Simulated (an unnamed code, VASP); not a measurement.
# Mg2Co: VASP beside the unnamed code, part 2 of 2

Aim: how closely do two programs agree when they are given the same cell, functional and k mesh? The cell is invented: other elements were put on sites of a known structure type. It may not be a known or stable phase. The cell is taken from a series of runs on this material, whose earlier steps may have relaxed or scaled it; both programs get it as it stands.

VASP 6.6.1 and the unnamed code.

So far. Step 2 (unnamed code: single point, LDA): The run ends at a pressure of 0.69 GPa, with forces up to 0.0072 eV/Å.

## 3. VASP: single point, LDA

Level of this step: LDA, spin-polarised from a ferromagnetic start; plane waves and PAW (Mg_sv_GW, Co_sv_GW); invented cell (VASP).

The same cell, functional (in two slightly different forms), mesh and smearing now go to VASP, with its own data sets and cutoff.

Lines of VASP's logs that name or quote its potential files are left out.

INCAR

```
SYSTEM = Mg2Co
PREC = Accurate
ENCUT = 690
EDIFF = 1E-06
NELM = 100
ISMEAR = -5
SIGMA = 0.1
LREAL = .FALSE.
ALGO = Normal
GGA = CA
NBANDS = 26
ISPIN = 2
MAGMOM = -0.01 -0.01 1.37
LMAXMIX = 4
LORBIT = 11
LWAVE = .FALSE.
LCHARG = .FALSE.
KPAR = 2
ISIF = 2
```

POSCAR

```
Mg2Co
1.0
    2.7016898208      0.0000000000      0.0000000000
    0.0000000000      2.7016898208      0.0000000000
    0.0000000000      0.0000000000      6.7929541134
Mg Co
2 1
Direct
    0.5000000000      0.0000000000      0.8146353671
    0.0000000000      0.5000000000      0.1853646329
    0.0000000000      0.0000000000      0.5000000000
```

KPOINTS

```
Automatic mesh
0
Gamma
12 12 5
0 0 0
```

The projector-augmented-wave data sets are Mg_sv_GW and Co_sv_GW (LDA family, release 64).

Launch:

```
mpirun -np 2 vasp_std
```

Numbers of over 12 decimals in the logs are rounded to 6 here.

What it wrote:

```text
[banner, memory and clock lines left out]
running    2 mpi-ranks, on    1 nodes
 distrk:  each k-point on    1 cores,    2 groups
 distr:  one band on    1 cores,    1 groups

 POSCAR found type information on POSCAR MgCo
 POSCAR found :  2 types and       3 ions
 LDA part: xc-table for (Slater(with rela. corr.)+CA(PZ))
 , standard interpolation
 POSCAR, INCAR and KPOINTS ok, starting setup
 FFT: planning ... GRIDC
 FFT: planning ... GRID_SOFT
 FFT: planning ... GRID
 WAVECAR not read
 entering main loop
       N       E                     dE             d eps       ncg     rms          rms(c)
DAV:   1     0.649000583898E+03    0.64900E+03   -0.26419E+04 13098   0.427E+03
DAV:   2     0.905836431038E+01   -0.63994E+03   -0.62563E+03 13692   0.137E+03
DAV:   3    -0.850584266665E+02   -0.94117E+02   -0.92394E+02 15576   0.555E+02
DAV:   4    -0.928590048814E+02   -0.78006E+01   -0.77001E+01 16088   0.157E+02
DAV:   5    -0.933278538711E+02   -0.46885E+00   -0.46468E+00 15480   0.316E+01    0.146E+02
DAV:   6    -0.200061208314E+03   -0.10673E+03   -0.24926E+03 15704   0.692E+02    0.828E+01
DAV:   7    -0.563862926184E+02    0.14367E+03   -0.35050E+02 12900   0.154E+03    0.409E+01
DAV:   8    -0.430018643900E+02    0.13384E+02   -0.18843E+02 17176   0.315E+02    0.344E+01
DAV:   9    -0.538480705965E+02   -0.10846E+02   -0.11496E+02 15456   0.317E+02    0.340E+01
DAV:  10    -0.443190024077E+02    0.95291E+01   -0.10270E+01 17072   0.708E+01    0.250E+01
DAV:  11    -0.396752437901E+02    0.46438E+01   -0.10478E+01 15640   0.958E+01    0.577E+00
DAV:  12    -0.395474403076E+02    0.12780E+00   -0.14765E+00 15736   0.144E+01    0.441E+00
DAV:  13    -0.404306119564E+02   -0.88317E+00   -0.41817E+00 15672   0.414E+01    0.178E+01
DAV:  14    -0.405586769731E+02   -0.12807E+00   -0.65179E-02 16076   0.311E+00    0.193E+01
[...]
DAV:  27    -0.395017131804E+02    0.13234E-02   -0.37118E-03 16344   0.873E-01    0.113E-01
DAV:  28    -0.395017253494E+02   -0.12169E-04   -0.19175E-04 15538   0.151E-01    0.974E-02
DAV:  29    -0.395017328688E+02   -0.75195E-05   -0.26204E-04 14812   0.183E-01    0.877E-02
DAV:  30    -0.395017592021E+02   -0.26333E-04   -0.24779E-05 11868   0.123E-01    0.858E-02
DAV:  31    -0.395017539029E+02    0.52992E-05   -0.26238E-05 14150   0.124E-01    0.928E-02
DAV:  32    -0.395017229061E+02    0.30997E-04   -0.68127E-06  7710   0.685E-02    0.750E-02
DAV:  33    -0.395017153986E+02    0.75074E-05   -0.16317E-04 10748   0.105E-01    0.424E-02
DAV:  34    -0.395017148169E+02    0.58169E-06   -0.44635E-06  6002   0.511E-02
   1 F= -.39501715E+02 E0= -.39501715E+02  d E =0.000000E+00  mag=     0.0003
|                                                                             |
|           W    W    AA    RRRRR   N    N  II  N    N   GGGG   !!!           |
|           W    W   A  A   R    R  NN   N  II  NN   N  G    G  !!!           |
|           W    W  A    A  R    R  N N  N  II  N N  N  G       !!!           |
|           W WW W  AAAAAA  RRRRR   N  N N  II  N  N N  G  GGG   !            |
|           WW  WW  A    A  R   R   N   NN  II  N   NN  G    G                |
|           W    W  A    A  R    R  N    N  II  N    N   GGGG   !!!           |
|                                                                             |
|     Tetrahedron method does not include variations of the Fermi             |
|     occupations, so forces and stress will be inaccurate. We suggest        |
|     using a different smearing scheme ISMEAR = 1 or 2 for metals in         |
|     relaxations.                                                            |
|                                                                             |
```

Hardware: 2 MPI ranks of Intel Xeon 6975P-C (Granite Rapids), shared host.

From OUTCAR (step 3):

```text
ion  position               nearest neighbor table
   1  0.500  0.000  0.815-   3 2.53   3 2.53
   2  0.000  0.500  0.185-   3 2.53   3 2.53
   3  0.000  0.000  0.500-   1 2.53   2 2.53   2 2.53   1 2.53

  LATTYP: Found a simple tetragonal cell.
 ALAT       =     2.7016898208
 C/A-ratio  =     2.5143353101

 Subroutine GETGRP returns: Found  8 space group operations
 (whereof  8 operations were pure point group operations)

The static configuration has the point symmetry D_2d.

 Found     84 irreducible k-points:

   k-points           NKPTS =     84   k-points in BZ     NKDIM =     84   number of bands    NBANDS=     26

   dimension x,y,z NGX =    24 NGY =   24 NGZ =   60
   dimension x,y,z NGXF=    48 NGYF=   48 NGZF=  120

   ENCUT  =  690.0 eV  50.71 Ry    7.12 a.u.   5.79  5.79 14.55*2*pi/ulx,y,z

   NELECT =      37.0000    total number of electrons

 k-points in reciprocal lattice and weights: Automatic mesh
   0.00000000  0.00000000  0.00000000       0.001
   0.08333333  0.00000000  0.00000000       0.006
   0.16666667  0.00000000  0.00000000       0.006
   0.25000000  0.00000000  0.00000000       0.006
   0.33333333  0.00000000  0.00000000       0.006
   0.41666667  0.00000000  0.00000000       0.006
   0.50000000  0.00000000  0.00000000       0.003
   0.08333333  0.08333333  0.00000000       0.006
   0.16666667  0.08333333  0.00000000       0.011
[...]
0.50000000  0.41666667  0.40000000       0.011
   0.50000000  0.50000000  0.40000000       0.003

 average (electrostatic) potential at core
       1 -68.5706       2 -68.5706       3 -84.3321

 E-fermi :   4.5304

 spin component 1
 k-point     1 :       0.0000    0.0000    0.0000
  band No.  band energies     occupation
    ...
     15       0.1781      1.00000
     16       2.7714      1.00000
     17       3.2121      1.00000
     18       4.3916      1.00000
     19       4.3916      1.00000
     20       4.8163      0.00000
     21       9.2088      0.00000
     22      11.0489      0.00000
     23      14.3878      0.00000
     24      16.0972      0.00000
    ...

 k-point     2 :       0.0833    0.0000    0.0000
  band No.  band energies     occupation
    ...
     15       0.3221      1.00000
     16       2.8160      1.00000
     17       3.2469      1.00000
     18       4.3325      1.00000
     19       4.3998      1.00000
     20       4.7705      0.00000
     21       9.3577      0.00000
     22      11.1311      0.00000
     23      13.0756      0.00000
     24      15.2892      0.00000
    ...

 k-point     3 :       0.1667    0.0000    0.0000
  band No.  band energies     occupation
    ...
     15       0.7448      1.00000
     16       2.9387      1.00000
     17       3.3448      1.00000
     18       4.1943      1.00000
     19       4.4223      1.00000
     20       4.6479     -0.05626
     21       9.6318      0.00000
     22      10.9656      0.00000
     23      11.4284      0.00000
     24      13.6133      0.00000
    ...

 k-point     4 :       0.2500    0.0000    0.0000
  band No.  band energies     occupation
    ...
     16       3.1231      1.00000
     17       3.4724      1.00000
     18       4.0745      1.00000
     19       4.4530      1.00000
     20       4.4866      0.71205
     21       8.3607      0.00000
     22      10.5000      0.00000
     23      11.4568      0.00000
     24      12.2184      0.00000
     25      12.4669      0.00000
    ...

 k-point     5 :       0.3333    0.0000    0.0000
  band No.  band energies     occupation
    ...
     16       3.4185      1.00000
     17       3.5102      1.00000
     18       4.1190      1.00000
     19       4.3314      1.00000
     20       4.4841      0.50192
     21       6.5009      0.00000
     22       9.3293      0.00000
     23      10.0043      0.00000
     24      11.9859      0.00000
     25      12.8521      0.00000
    ...

 k-point     6 :       0.4167    0.0000    0.0000
  band No.  band energies     occupation
    ...
     15       2.6259      1.00000
     16       3.1406      1.00000
     17       4.0042      1.00000
     18       4.2217      1.00000
     19       4.5043      1.00000
     20       4.5068      0.07922
     21       5.3259      0.00000
     22       7.8695      0.00000
     23       8.1003      0.00000
     24      13.0569      0.00000
    ...

  Total       -0.4553967     -0.4553967     -1.3662993      0.0000000     -0.0000000      0.0000000
  in kB      -14.7153557    -14.7153557    -44.1495986      0.0000000     -0.0000000      0.0000000
  external PRESSURE =     -24.5267700 kB  Pullay stress =       0.0000000 kB

  energy-cutoff  :      690.00
  volume of cell :       49.58
      direct lattice vectors                 reciprocal lattice vectors
     2.701689821  0.000000000  0.000000000     0.370138716  0.000000000  0.000000000
     0.000000000  2.701689821  0.000000000     0.000000000  0.370138716  0.000000000
     0.000000000  0.000000000  6.792954113     0.000000000  0.000000000  0.147211358

 POSITION                                       TOTAL-FORCE (eV/Angst)
 -----------------------------------------------------------------------------------
      1.35084      0.00000      5.53378         0.000000      0.000000     -0.221029
      0.00000      1.35084      1.25917        -0.000000      0.000000      0.221029
      0.00000      0.00000      3.39648        -0.000000      0.000000     -0.000000
 -----------------------------------------------------------------------------------
    total drift:                                0.000000      0.000000      0.000000

  FREE ENERGIE OF THE ION-ELECTRON SYSTEM (eV)
  ---------------------------------------------------
  free  energy   TOTEN  =       -39.5017148169 eV

  energy  without entropy=      -39.5017148169  energy(sigma->0) =      -39.50171482

 total charge
# of ion       s       p       d       f       tot
--------------------------------------------------
    1        2.244   6.034   0.015   0.000   8.294
    2        2.244   6.034   0.015   0.000   8.294
    3        2.194   6.131   6.856   0.001  15.182
--------------------------------------------------
tot          6.682  18.199   6.887   0.001  31.770

 magnetization (x)
# of ion       s       p       d       f       tot
--------------------------------------------------
    1       -0.000  -0.000  -0.000   0.000  -0.000
    2       -0.000  -0.000  -0.000   0.000  -0.000
    3       -0.000  -0.000   0.003  -0.000   0.003
--------------------------------------------------
tot         -0.000  -0.000   0.003  -0.000   0.003

[... 6 further parts left out ...]
```

With tetrahedra the forces and stress of a metal are not exact derivatives of the energy.

## 4. Differences

Known differences besides the PAW data sets themselves: VASP starts from the moments at which the unnamed code ended; the two LDA forms differ slightly; the cutoff is 420 eV in the unnamed code and 690 eV in VASP; the unnamed code makes its cores anew for this functional, VASP keeps those of its LDA data sets; site moments are counted in spheres of each program's own size. Total energies have different zeros and are not compared.

Compared:

| quantity | unnamed code | VASP | difference |
| --- | --- | --- | --- |
| pressure (GPa) | 0.69 | -2.45 | +3.14 |
| total moment (μB) | 1.33 | 0.00 | +1.33 |
| moment on Co3 (μB) | 1.37 | 0.00 | +1.37 |

Forces (eV/Å; atoms numbered as in POSCAR):

| atom | unnamed code x, y, z | VASP x, y, z |
| --- | --- | --- |
| Mg1 | 0.000, 0.000, 0.007 | 0.000, 0.000, -0.221 |
| Mg2 | 0.000, 0.000, -0.007 | 0.000, 0.000, 0.221 |
| Co3 | 0.000, 0.000, 0.000 | 0.000, 0.000, 0.000 |

The forces differ by 108 meV/Å r.m.s., which is 103.3 % of the r.m.s. force of 0.10 eV/Å (both taken over all components). By their total or site moments the two runs ended in different magnetic states; the other differences may follow from that, so they don't measure the programs' precision. The unnamed code's pressure holds a Pulay correction of 0.06 GPa; VASP's holds none.

## 5. Results

```
difference in moment on Co3 (single point, LDA) : 1.4 μB
r.m.s. force difference (single point, LDA)     : 108 meV/Å
difference in pressure (single point, LDA)      : 3.1 GPa
```

What this shows: The r.m.s. force difference is 108 meV/Å (single point, LDA), beyond the 12 meV/Å picked in this series as the mark of a large difference. The runs ended with unlike moments, so this pair says little about numerical agreement. Also far apart in the single point, LDA pair: the r.m.s. force difference, 108 meV/Å and the difference in pressure, 3.1 GPa. No further run was made for the single point, LDA pair, so its cause stays open. How closely two codes agree says nothing of how well the functional describes the real material.

[Lines on the potential files, build, host, timing and source positions are cut from VASP's logs without a mark.]

[Logs are printed without paths, hosts, clocks, repeated set-up lines and the standing remarks that a program may print on its own settings, such as how far it seeks lower states.]

[Hosts, paths, dates, database ids (printed as entryN), source tags and the programs' standing remarks are cut or masked in the printed files.]
